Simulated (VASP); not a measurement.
# Li3Al2 (R-3m) in VASP: notebook

One crystal, Li3Al2, is run at these levels: PBE; tasks: single point, relaxation of cell and atoms.

Program: VASP 6.6.1. These are calculated values, not measurements. Logs are shortened: lines on timing, memory, paths and dates and some standing lists are left out, and cuts for length are marked.

**1. The structure**

It takes space group R-3m (No. 166, trigonal). The conventional cell has a = 4.449 Å, b = 4.449 Å, c = 14.099 Å, α = 90.00°, β = 90.00°, γ = 120.00°. Around Li (site symmetry 3m) lie 4 Al at 2.73 to 2.88 Å and 4 Li at 2.74 to 2.75 Å. Li (site symmetry -3m) has 6 Li at 2.75 Å and 2 Al at 2.80 Å as nearest neighbours. Al (site symmetry 3m) is surrounded by 3 Al at 2.72 Å and 5 Li at 2.73 to 2.88 Å.

The cell comes from a database or a generator and needn't be the stable form of this composition.

**2. Single point, PBE**

The input, INCAR:

```
SYSTEM = Li3Al2
ALGO = Normal ; EDIFF = 1E-6
ENCUT = 520 ; GGA = PE
ISIF = 2 ; ISMEAR = -1
LASPH = .True. ; LCHARG = .False.
LREAL = .False. ; LWAVE = .False.
NBANDS = 16 ; NELM = 100
PREC = Accurate ; SIGMA = 0.05
```

The input, KPOINTS:

```
k-points
0
Gamma
  6 6 6
  0 0 0
```

The input, POSCAR:

```
Li3Al2
1.0
    2.2246990750      1.2844306098      4.6995998708
   -2.2246990750      1.2844306098      4.6995998708
    0.0000000000     -2.5688612197      4.6995998708
Li Al
3 2
Direct
    0.5970575159      0.5970575159      0.5970575159
    0.4029424841      0.4029424841      0.4029424841
    0.0000000000      0.0000000000      0.0000000000
    0.1986188669      0.1986188669      0.1986188669
    0.8013811331      0.8013811331      0.8013811331
```

Potentials or basis: VASP PAW PBE potentials, release 64 (Li_sv, Al).

Started as:

```sh
$ cat potpaw_PBE.64/Li_sv/POTCAR potpaw_PBE.64/Al/POTCAR > POTCAR
$ mpirun -np 1 vasp_std > vasp.out
```

OUTCAR:

```text
SYSTEM = Li3Al2
   EDIFF = 1E-6
   ENCUT = 520
   GGA = PE
   ISIF = 2
   ISMEAR = -1
   LASPH = .True.
   LREAL = .False.
   NELM = 100
   PREC = Accurate

 ion  position               nearest neighbor table
   1  0.597  0.597  0.597-   4 2.73   4 2.73   4 2.73   5 2.88
   2  0.403  0.403  0.403-   5 2.73   5 2.73   5 2.73   4 2.88
   3  0.000  0.000  0.000-   4 2.80   5 2.80
   4  0.199  0.199  0.199-   5 2.72   5 2.72   5 2.72   1 2.73   1 2.73   1 2.73   3 2.80   2 2.88

   5  0.801  0.801  0.801-   4 2.72   4 2.72   4 2.72   2 2.73   2 2.73   2 2.73   3 2.80   1 2.88

  LATTYP: Found a trigonal (rhomboedric) cell.
 ALAT       =     5.3558647212
 COS(alpha) =     0.6549251196

  Lattice vectors:

 A1 = (   2.2246990750,   1.2844306098,   4.6995998708)
 A2 = (  -2.2246990750,   1.2844306098,   4.6995998708)
 A3 = (   0.0000000000,  -2.5688612197,   4.6995998708)

Analysis of symmetry for initial positions (statically):
=====================================================================
 Subroutine PRICEL returns:
 Original cell was already a primitive cell.

 Routine SETGRP: Setting up the symmetry group for a
 trigonal (rhombohedral) supercell.

 Subroutine GETGRP returns: Found 12 space group operations
 (whereof 12 operations were pure point group operations)
 out of a pool of 12 trial point group operations.

The static configuration has the point symmetry D_3d.

Analysis of symmetry for dynamics (positions and initial velocities):
=====================================================================
 Subroutine PRICEL returns:
 Original cell was already a primitive cell.

 Routine SETGRP: Setting up the symmetry group for a
 trigonal (rhombohedral) supercell.

 Subroutine GETGRP returns: Found 12 space group operations
 (whereof 12 operations were pure point group operations)
 out of a pool of 12 trial point group operations.

The dynamic configuration has the point symmetry D_3d.

 Subroutine INISYM returns: Found 12 space group operations
 (whereof 12 operations are pure point group operations),
 and found     1 'primitive' translations

----------------------------------------------------------------------------------------

                                     Primitive cell

  volume of cell :      80.5738

  direct lattice vectors                    reciprocal lattice vectors
     2.224699075  1.284430610  4.699599871     0.224749498  0.129759183  0.070928024
    -2.224699075  1.284430610  4.699599871    -0.224749498  0.129759183  0.070928024
     0.000000000 -2.568861220  4.699599871     0.000000000 -0.259518366  0.070928024

  length of vectors
     5.355864721  5.355864721  5.355864721     0.269036367  0.269036367  0.269036367

  position of ions in fractional coordinates (direct lattice)
     0.597057516  0.597057516  0.597057516
     0.402942484  0.402942484  0.402942484
     0.000000000  0.000000000  0.000000000
     0.198618867  0.198618867  0.198618867
     0.801381133  0.801381133  0.801381133

  ion indices of the primitive-cell ions
   primitive index   ion index
                 1           1
                 2           2
                 3           3
                 4           4
                 5           5

----------------------------------------------------------------------------------------

 KPOINTS: k-points

Automatic generation of k-mesh.
 Grid dimensions read from file:
 generate k-points for:    6    6    6

 Generating k-lattice:

  Cartesian coordinates                     Fractional coordinates (reciprocal lattice)
     0.037458250  0.021626531  0.011821337     0.166666667  0.000000000  0.000000000
    -0.037458250  0.021626531  0.011821337     0.000000000  0.166666667  0.000000000
     0.000000000 -0.043253061  0.011821337     0.000000000  0.000000000  0.166666667

  Length of vectors
     0.044839395  0.044839395  0.044839395

  Shift w.r.t. Gamma in fractional coordinates (k-lattice)
     0.000000000  0.000000000  0.000000000

 Subroutine IBZKPT returns following result:
 ===========================================

 Found     32 irreducible k-points:

 Following reciprocal coordinates:
            Coordinates               Weight
  0.000000  0.000000  0.000000      1.000000
  0.166667 -0.000000  0.000000      6.000000
  0.333333 -0.000000  0.000000      6.000000
  0.500000 -0.000000  0.000000      3.000000
  0.166667  0.166667  0.000000      6.000000
  0.333333  0.166667  0.000000     12.000000
[... 16 lines left out ...]
  0.500000  0.500000  0.166667      6.000000
 -0.333333  0.500000  0.166667     12.000000
 [... further k-points ...]
   k-points           NKPTS =     32   k-points in BZ     NKDIM =     32   number of bands    NBANDS=     16
   number of dos      NEDOS =    301   number of ions     NIONS =      5
   total plane-waves  NPLWV =  64000
   dimension x,y,z NGX =    40 NGY =   40 NGZ =   40
   dimension x,y,z NGXF=    80 NGYF=   80 NGZF=   80
   ions per type =               3   2
   NGX,Y,Z   is equivalent  to a cutoff of  12.42, 12.42, 12.42 a.u.
   NGXF,Y,Z  is equivalent  to a cutoff of  24.83, 24.83, 24.83 a.u.
 SYSTEM =  Li3Al2
   PREC   = accura    normal or accurate (medium, high low for compatibility)
   ISTART =      0    job   : 0-new  1-cont  2-samecut
   ICHARG =      2    charge: 1-file 2-atom 10-const
   ISPIN  =      1    spin polarized calculation?
   LNONCOLLINEAR =      F non collinear calculations
   LSORBIT =      F    spin-orbit coupling
   LASPH  =      T    aspherical Exc in radial PAW
   ENCUT  =  520.0 eV  38.22 Ry    6.18 a.u.   9.96  9.96  9.96*2*pi/ulx,y,z
   NELM   =    100;   NELMIN=  2; NELMDL= -5     # of ELM steps
   EDIFF  = 0.1E-05   stopping-criterion for ELM
   LREAL  =      F    real-space projection
   EDIFFG = 0.1E-04   stopping-criterion for IOM
   NSW    =      0    number of steps for IOM
   IBRION =     -1    ionic relax: 0-MD 1-quasi-New 2-CG
   NFREE  =      0    steps in history (QN), initial steepest desc. (CG)
   ISIF   =      2    stress and relaxation
   ISYM   =      2    0-nonsym 1-usesym 2-fastsym
   POTIM  = 0.5000    time-step for ionic-motion
   TEBEG  =    0.0;   TEEND  =   0.0 temperature during run
   PSTRESS=    0.0 pullay stress
   NELECT =      15.0000    total number of electrons
   NUPDOWN=      -1.0000    fix difference up-down
   EMIN   =  10.00;   EMAX   =-10.00  energy-range for DOS
   EFERMI =   0.00;   METHOD = LEGACY
   ISMEAR =    -1;   SIGMA  =   0.05  broadening in eV -4-tet -1-fermi 0-gaus
   EFERMI_NEDOS =   21; number of points for ismear=-14 and -15
   IALGO  =     38    algorithm
   IMIX   =      4    mixing-type and parameters
     AMIX     =   0.40;   BMIX     =  1.00
     AMIX_MAG =   1.60;   BMIX_MAG =  1.00
  volume/ion in A,a.u.               =      16.11       108.75
  Fermi-wavevector in a.u.,A,eV,Ry     =   0.934775  1.766469 11.888837  0.873805
  Thomas-Fermi vector in A             =   2.061615
   LORBIT       =      0    0 simple, 1 ext, 2 COOP (PROOUT), +10 PAW based schemes
   GGA     = PE    functional components
   LHFCALC =     F    Hartree Fock is set to
   AEXX    =    0.0000 exact exchange contribution
   IVDW    =     0    specifies the selected vdW correction
   LEPSILON=     F    determine dielectric tensor
   LRPA    =     F    only Hartree local field effects (RPA)
 non-spin polarized calculation
  energy-cutoff  :      520.00
  volume of cell :       80.57
 maximum number of plane-waves:      2183
   NGX = 19   NGY = 19   NGZ = 19

 number of electron      15.0000004 magnetization

 Free energy of the ion-electron system (eV)
  ---------------------------------------------------
  ext. energy  EPLUGINS =         0.00000000
  ---------------------------------------------------
  free energy    TOTEN  =       -14.16584237 eV

  energy without entropy =      -14.15627931  energy(sigma->0) =      -14.16106084

 E-fermi :   3.8887     XC(G=0):  -8.7646

 val. band max:        3.8836764072   @ k =   0.3333   0.1667   0.0000
 cond. band min:       4.0513317678   @ k =  -0.3333   0.3333   0.1667
 fundamental gap:      0.1676553606
 Fermi energy:         3.8886758779

 k-point     1 :       0.0000    0.0000    0.0000
  band No.  band energies     occupation
      1     -42.3317      2.00000
      2     -42.1882      2.00000
      3     -42.1755      2.00000
      4      -3.9658      2.00000
      5       2.2865      2.00000
      6       3.0670      2.00000
[... 8 lines left out ...]
     15       8.1724      0.00000
     16       9.5037      0.00000

 k-point     2 :       0.1667   -0.0000    0.0000
  band No.  band energies     occupation
      1     -42.3310      2.00000
      2     -42.1885      2.00000
      3     -42.1758      2.00000
      4      -3.7199      2.00000
      5       1.9939      2.00000
      6       2.5875      2.00000
[... 8 lines left out ...]
     15      10.2836      0.00000
     16      10.3580      0.00000

 k-point     3 :       0.3333   -0.0000    0.0000
  band No.  band energies     occupation
      1     -42.3295      2.00000
      2     -42.1891      2.00000
      3     -42.1765      2.00000
      4      -2.9980      2.00000
      5       0.1790      2.00000
      6       2.1691      2.00000
[... 8 lines left out ...]
     15      10.7342      0.00000
     16      13.1495      0.00000

 k-point     4 :       0.5000   -0.0000    0.0000
  band No.  band energies     occupation
      1     -42.3288      2.00000
      2     -42.1895      2.00000
      3     -42.1769      2.00000
      4      -2.1597      2.00000
      5      -1.1404      2.00000
      6       2.1665      2.00000
[... 8 lines left out ...]
     15      11.9159      0.00000
     16      12.5761      0.00000
[... 324 lines left out ...]
 k-point    22 :      -0.1667    0.3333    0.1667
  band No.  band energies     occupation
      1     -42.3288      2.00000
      2     -42.1887      2.00000
      3     -42.1775      2.00000
      4      -2.3569      2.00000
      5      -0.3565      2.00000
      6       1.5122      2.00000
[... 8 lines left out ...]
     15      11.8022      0.00000
     16      12.2921      0.00000

 k-point    23 :       0.5000    0.5000    0.1667
  band No.  band energies     occupation
      1     -42.3295      2.00000
      2     -42.1871      2.00000
      3     -42.1786      2.00000
      4      -2.7195      2.00000
      5       0.1977      2.00000
      6       0.8982      2.00000
[... 8 lines left out ...]
     15      10.5229      0.00000
     16      11.4298      0.00000

 k-point    24 :      -0.3333    0.5000    0.1667
  band No.  band energies     occupation
      1     -42.3288      2.00000
      2     -42.1876      2.00000
      3     -42.1786      2.00000
      4      -2.0774      2.00000
      5      -0.5331      2.00000
      6       1.1080      2.00000
[... 8 lines left out ...]
     15      11.4827      0.00000
     16      11.8676      0.00000

 [... further k-points ...]

------------------------ aborting loop because EDIFF is reached ----------------------------------------

  FORCE on cell =-STRESS in cart. coord.  units (eV):
  Direction    XX          YY          ZZ          XY          YZ          ZX
  --------------------------------------------------------------------------------------
  -------------------------------------------------------------------------------------
  Total       -0.0521016     -0.0521016     -0.0088124      0.0000000      0.0000000      0.0000000
  in kB       -1.0360177     -1.0360177     -0.1752312      0.0000000      0.0000000      0.0000000
  external PRESSURE =      -0.7490889 kB  Pullay stress =       0.0000000 kB

 VOLUME and BASIS-vectors are now :
 -----------------------------------------------------------------------------
  energy-cutoff  :      520.00
  volume of cell :       80.57
      direct lattice vectors                 reciprocal lattice vectors
     2.224699075  1.284430610  4.699599871     0.224749498  0.129759183  0.070928024
    -2.224699075  1.284430610  4.699599871    -0.224749498  0.129759183  0.070928024
     0.000000000 -2.568861220  4.699599871     0.000000000 -0.259518366  0.070928024

 POSITION                                       TOTAL-FORCE (eV/Angst)
 -----------------------------------------------------------------------------------
      0.00000     -0.00000      8.41779         0.000000     -0.000000      0.005779
      0.00000     -0.00000      5.68101         0.000000      0.000000     -0.005779
      0.00000      0.00000      0.00000         0.000000     -0.000000      0.000000
      0.00000     -0.00000      2.80029         0.000000     -0.000000      0.000727
      0.00000     -0.00000     11.29851         0.000000      0.000000     -0.000727
 -----------------------------------------------------------------------------------
    total drift:                               -0.000000     -0.000000     -0.000000

  FREE ENERGIE OF THE ION-ELECTRON SYSTEM (eV)
  ---------------------------------------------------
  free  energy   TOTEN  =       -14.1658423684 eV

  energy  without entropy=      -14.1562793133  energy(sigma->0) =      -14.16106084
```

Wall time 34 s (1 thread of Intel Xeon 6975P-C (Granite Rapids), shared host); peak memory 0.23 GiB.

Results:

```yaml
Free_energy: -14.1658 eV
Largest_force: 0.006 eV/Å
Band_gap_on_the_k_mesh: none (metal or under the smearing width)
```

Forces in eV/Å, atoms in the order of the input:
```
Li   0.000  0.000  0.006
Li   0.000  0.000 -0.006
Li   0.000  0.000  0.000
Al   0.000  0.000  0.001
Al   0.000  0.000 -0.001
```

Caveat: the cutoff is under 1.25 times the usual one of these potentials, so pressure, stress and relaxed cells hold a basis-set (Pulay) error.

(Part 1 of 3 ends here.)
